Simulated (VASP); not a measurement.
# Cs3Bi2Br9 (P-3m1) in VASP: single point with r2SCAN

Aim: the single point of Cs3Bi2Br9 with r2SCAN.

Program: VASP 6.6.1. These are calculated values, not measurements. Logs are shortened: lines on timing, memory, paths and dates and some standing lists are left out, and cuts for length are marked.

**Measured values to compare with.**

From “Pressure induced emergence of visible luminescence in Cs3Bi2Br9: Effect of structural distortion in optical behaviour”, 2020, arxiv:2009.01478, for a powder of Cs3Bi2Br9 at 300 K: band gap 2.5 eV (optical).

The runs below are set against these values where they give the same quantity.

### Step 1. The cell of the first run

Symmetry: P-3m1, No. 164, trigonal system. Conventional cell: a = 7.972 Å, b = 7.972 Å, c = 9.867 Å, α = 90.00°, β = 90.00°, γ = 120.00°. Cs (site symmetry 3m) has 12 Br at 3.92 to 4.08 Å and 4 Bi at 4.64 to 4.84 Å within 5.1 Å. Within 5.2 Å of Cs (site symmetry -3m) lie 12 Br at 3.99 to 4.05 Å and 6 Bi at 4.96 Å. Bi (site symmetry 3m) has 6 Br at 2.74 to 2.96 Å within 3.6 Å. Br (site symmetry 2/m) has 2 Bi at 2.96 Å within 3.9 Å. Br (site symmetry m) has 1 Bi at 2.74 Å within 3.6 Å.

### Step 2. Single point, r2SCAN

The input, POSCAR:

```
Cs3Bi2Br9
1.0
    7.9720000000      0.0000000000      0.0000000000
   -3.9860000000      6.9039545190      0.0000000000
    0.0000000000      0.0000000000      9.8670000000
Cs Bi Br
3 2 9
Direct
    0.6666666667      0.3333333333      0.6588726630
    0.3333333333      0.6666666667      0.3411273370
    0.0000000000      0.0000000000      0.0000000000
    0.6666666667      0.3333333333      0.1886799330
    0.3333333333      0.6666666667      0.8113200670
    0.5000000000      0.5000000000      0.0000000000
    0.5000000000      0.0000000000      0.0000000000
    0.0000000000      0.5000000000      0.0000000000
    0.3328423658      0.1664211829      0.3379671480
    0.8335788171      0.1664211829      0.3379671480
    0.8335788171      0.6671576342      0.3379671480
    0.1664211829      0.3328423658      0.6620328520
    0.1664211829      0.8335788171      0.6620328520
    0.6671576342      0.8335788171      0.6620328520
```

The input, INCAR.step1:

```
PREC = Accurate ; ENCUT = 520
ISMEAR = 0 ; SIGMA = 0.02
LREAL = F ; LASPH = T
NELM = 100 ; NBANDS = 73
GGA = PE ; ALGO = Normal
EDIFF = 1E-4 ; LWAVE = T
LCHARG = F ; KPAR = 4
```

The input, INCAR.step2:

```
PREC = Accurate ; ENCUT = 520
EDIFF = 1E-6 ; ISMEAR = 0
SIGMA = 0.02 ; LREAL = F
LASPH = T ; NELM = 100
ALGO = Normal ; ISIF = 2
LWAVE = F ; LCHARG = F
METAGGA = R2SCAN ; LMIXTAU = T
NBANDS = 73 ; ISTART = 1
KPAR = 4
```

The input, KPOINTS:

```
regular mesh
0
Gamma
  6 6 4
```

Potentials or basis: VASP PAW PBE potentials, release 64 (Cs_sv, Bi_d, Br).

Command:

```
> cat potpaw_PBE.64/Cs_sv/POTCAR potpaw_PBE.64/Bi_d/POTCAR potpaw_PBE.64/Br/POTCAR > POTCAR
> cp INCAR.step1 INCAR
> mpirun -np 4 vasp_std > vasp.out
> cp INCAR.step2 INCAR
> mpirun -np 4 vasp_std > vasp.out
```

OUTCAR:

```text
PREC = Accurate
   ENCUT = 520
   EDIFF = 1E-6
   ISMEAR = 0
   LREAL = F
   LASPH = T
   NELM = 100
   ISIF = 2
   METAGGA = R2SCAN
   ISTART = 1

 ion  position               nearest neighbor table
   1  0.667  0.333  0.659-
   2  0.333  0.667  0.341-
   3  0.000  0.000  0.000-
   4  0.667  0.333  0.189-  10 2.74   9 2.74  11 2.74   8 2.96   7 2.96   6 2.96
   5  0.333  0.667  0.811-  13 2.74  14 2.74  12 2.74   8 2.96   7 2.96   6 2.96
   6  0.500  0.500  0.000-   4 2.96   5 2.96
   7  0.500  0.000  0.000-   4 2.96   5 2.96
   8  0.000  0.500  0.000-   4 2.96   5 2.96
   9  0.333  0.166  0.338-   4 2.74
  10  0.834  0.166  0.338-   4 2.74
  11  0.834  0.667  0.338-   4 2.74
  12  0.166  0.333  0.662-   5 2.74
  13  0.166  0.834  0.662-   5 2.74
  14  0.667  0.834  0.662-   5 2.74

  LATTYP: Found a hexagonal cell.
 ALAT       =     7.9720000000
 C/A-ratio  =     1.2377069744

  Lattice vectors:

 A1 = (   7.9720000000,   0.0000000000,   0.0000000000)
 A2 = (  -3.9860000000,   6.9039545190,   0.0000000000)
 A3 = (   0.0000000000,   0.0000000000,   9.8670000000)

Analysis of symmetry for initial positions (statically):
=====================================================================
 Subroutine PRICEL returns:
 Original cell was already a primitive cell.

 Routine SETGRP: Setting up the symmetry group for a
 hexagonal supercell.

 Subroutine GETGRP returns: Found 12 space group operations
 (whereof 12 operations were pure point group operations)
 out of a pool of 24 trial point group operations.

The static configuration has the point symmetry D_3d.

Analysis of symmetry for dynamics (positions and initial velocities):
=====================================================================
 Subroutine PRICEL returns:
 Original cell was already a primitive cell.

 Routine SETGRP: Setting up the symmetry group for a
 hexagonal supercell.

 Subroutine GETGRP returns: Found 12 space group operations
 (whereof 12 operations were pure point group operations)
 out of a pool of 24 trial point group operations.

The dynamic configuration has the point symmetry D_3d.

[... 129 lines left out ...]
   POTIM  = 0.5000    time-step for ionic-motion
   TEBEG  =    0.0;   TEEND  =   0.0 temperature during run
   PSTRESS=    0.0 pullay stress
   NELECT =     120.0000    total number of electrons
   NUPDOWN=      -1.0000    fix difference up-down
   EMIN   =  10.00;   EMAX   =-10.00  energy-range for DOS
   EFERMI =   0.00;   METHOD = LEGACY
   ISMEAR =     0;   SIGMA  =   0.02  broadening in eV -4-tet -1-fermi 0-gaus
   EFERMI_NEDOS =   21; number of points for ismear=-14 and -15
   IALGO  =     38    algorithm
   IMIX   =      4    mixing-type and parameters
     AMIX     =   0.40;   BMIX     =  1.00
     AMIX_MAG =   1.60;   BMIX_MAG =  1.00
  volume/ion in A,a.u.               =      38.79       261.77
  Fermi-wavevector in a.u.,A,eV,Ry     =   0.989734  1.870326 13.327904  0.979573
  Thomas-Fermi vector in A             =   2.121354
   LORBIT       =      0    0 simple, 1 ext, 2 COOP (PROOUT), +10 PAW based schemes
   METAGGA = R2SCAN    functional components
   LHFCALC =     F    Hartree Fock is set to
   AEXX    =    0.0000 exact exchange contribution
   IVDW    =     0    specifies the selected vdW correction
   LEPSILON=     F    determine dielectric tensor
   LRPA    =     F    only Hartree local field effects (RPA)
 non-spin polarized calculation
 Gauss-broadening in eV      SIGMA  =   0.02
  energy-cutoff  :      520.00
  volume of cell :      543.06
 maximum number of plane-waves:     14683
 NGX is ok and might be reduce to    60
   NGX = 29   NGY = 29   NGZ = 37

 number of electron     120.0000003 magnetization

 Free energy of the ion-electron system (eV)
  ---------------------------------------------------
  ext. energy  EPLUGINS =         0.00000000
  ---------------------------------------------------
  free energy    TOTEN  =      -331.34703094 eV

  energy without entropy =     -331.34703094  energy(sigma->0) =     -331.34703094

 E-fermi :   0.1352     XC(G=0):  -8.2436

 val. band max:        0.0223161596   @ k =   0.1667   0.0000   0.0000
 cond. band min:       2.8697888653   @ k =   0.0000   0.0000   0.0000
 fundamental gap:      2.8474727056
 Fermi energy:         0.1352086844

 k-point     1 :       0.0000    0.0000    0.0000
  band No.  band energies     occupation
      1     -23.1029      2.00000
      2     -23.1029      2.00000
      3     -23.0996      2.00000
      4     -23.0995      2.00000
      5     -23.0522      2.00000
      6     -23.0522      2.00000
[... 1789 lines left out ...]
     71       6.9931      0.00000
     72       7.1619      0.00000
 [bands above 72 left out]

------------------------ aborting loop because EDIFF is reached ----------------------------------------

  FORCE on cell =-STRESS in cart. coord.  units (eV):
  Direction    XX          YY          ZZ          XY          YZ          ZX
  --------------------------------------------------------------------------------------
  -------------------------------------------------------------------------------------
  Total        1.5076744      1.5076744      1.5508997     -0.0000000      0.0000000      0.0000000
  in kB        4.4480310      4.4480310      4.5755569     -0.0000000      0.0000000      0.0000000
  external PRESSURE =       4.4905396 kB  Pullay stress =       0.0000000 kB

 VOLUME and BASIS-vectors are now :
 -----------------------------------------------------------------------------
  energy-cutoff  :      520.00
  volume of cell :      543.06
      direct lattice vectors                 reciprocal lattice vectors
     7.972000000  0.000000000  0.000000000     0.125439037  0.072422262  0.000000000
    -3.986000000  6.903954519  0.000000000     0.000000000  0.144844523  0.000000000
     0.000000000  0.000000000  9.867000000     0.000000000  0.000000000  0.101347927

 POSITION                                       TOTAL-FORCE (eV/Angst)
 -----------------------------------------------------------------------------------
      3.98600      2.30132      6.50110         0.000000     -0.000000      0.019202
     -0.00000      4.60264      3.36590         0.000000     -0.000000     -0.019202
      0.00000      0.00000      0.00000         0.000000     -0.000000     -0.000000
      3.98600      2.30132      1.86170         0.000000     -0.000000      0.068239
     -0.00000      4.60264      8.00530         0.000000     -0.000000     -0.068239
      1.99300      3.45198      0.00000         0.000000     -0.000000     -0.000000
      3.98600      0.00000      0.00000         0.000000     -0.000000     -0.000000
     -1.99300      3.45198      0.00000         0.000000     -0.000000     -0.000000
      1.99006      1.14896      3.33472        -0.046859     -0.027054      0.022621
      5.98194      1.14896      3.33472         0.046859     -0.027054      0.022621
      3.98600      4.60603      3.33472         0.000000      0.054108      0.022621
      0.00000      2.29793      6.53228        -0.000000     -0.054108     -0.022621
     -1.99594      5.75499      6.53228        -0.046859      0.027054     -0.022621
      1.99594      5.75499      6.53228         0.046859      0.027054     -0.022621
 -----------------------------------------------------------------------------------
    total drift:                                0.000000      0.000000     -0.000000

  FREE ENERGIE OF THE ION-ELECTRON SYSTEM (eV)
  ---------------------------------------------------
  free  energy   TOTEN  =      -331.3470309415 eV

  energy  without entropy=     -331.3470309415  energy(sigma->0) =     -331.34703094
```

Run time: 19 min. Hardware: 4 MPI ranks of Intel Xeon Platinum 8375C at 2.90GHz (Ice Lake), shared host; peak memory 1.2 GiB.

Results:

```yaml
Free_energy: -331.3470 eV
Pressure: 0.4 GPa
Largest_force: 0.068 eV/Å
Band_gap_on_the_k_mesh: 2.85 eV, indirect (least direct gap 2.86 eV)
```

Forces in eV/Å, atoms in the order of the input:
```
Cs   0.000  0.000  0.019
Cs   0.000  0.000 -0.019
Cs   0.000  0.000  0.000
Bi   0.000  0.000  0.068
Bi   0.000  0.000 -0.068
Br   0.000  0.000  0.000
Br   0.000  0.000  0.000
Br   0.000  0.000  0.000
Br  -0.047 -0.027  0.023
Br   0.047 -0.027  0.023
Br   0.000  0.054  0.023
Br   0.000 -0.054 -0.023
Br  -0.047  0.027 -0.023
Br   0.047  0.027 -0.023
```

Levels at points of the mesh, in eV from the valence-band top:
```
           k point  band 57  band 58  band 59  band 60  band 61  band 62  band 63  band 64
(0.00, 0.00, 0.00)    -0.79    -0.79    -0.72    -0.01     2.85     3.53     3.53     4.80
(0.50, 0.00, 0.00)    -0.96    -0.64    -0.62    -0.30     3.49     3.49     3.57     4.77
(0.00, 0.00, 0.50)    -0.61    -0.61    -0.60    -0.51     3.08     3.08     3.09     4.70
(0.50, 0.00, 0.50)    -0.81    -0.76    -0.49    -0.32     3.19     3.68     3.79     4.86
```

Caveat: the PAW data sets were made with another functional, which shifts forces and pressure a little; spin-orbit coupling is left out, which moves the levels of the heavy elements.

### Step 3. How close it comes

Step 2. Against the measured gap of Cs3Bi2Br9, 2.5 eV (optical; 300 K; powder; “Pressure induced emergence of visible luminescence in Cs3Bi2Br9: Effect of structural distortion in optical behaviour”, 2020, arxiv:2009.01478), the calculated 2.85 eV is off by +0.35 eV. 2 values of this kind are on record (2.5 to 2.6 eV); this one was drawn at random among those near their median. Spin-orbit coupling on Bi, Br, Cs is left out. The value is that of r2SCAN on a finite k mesh, which can miss the band edges, without temperature or zero-point motion.
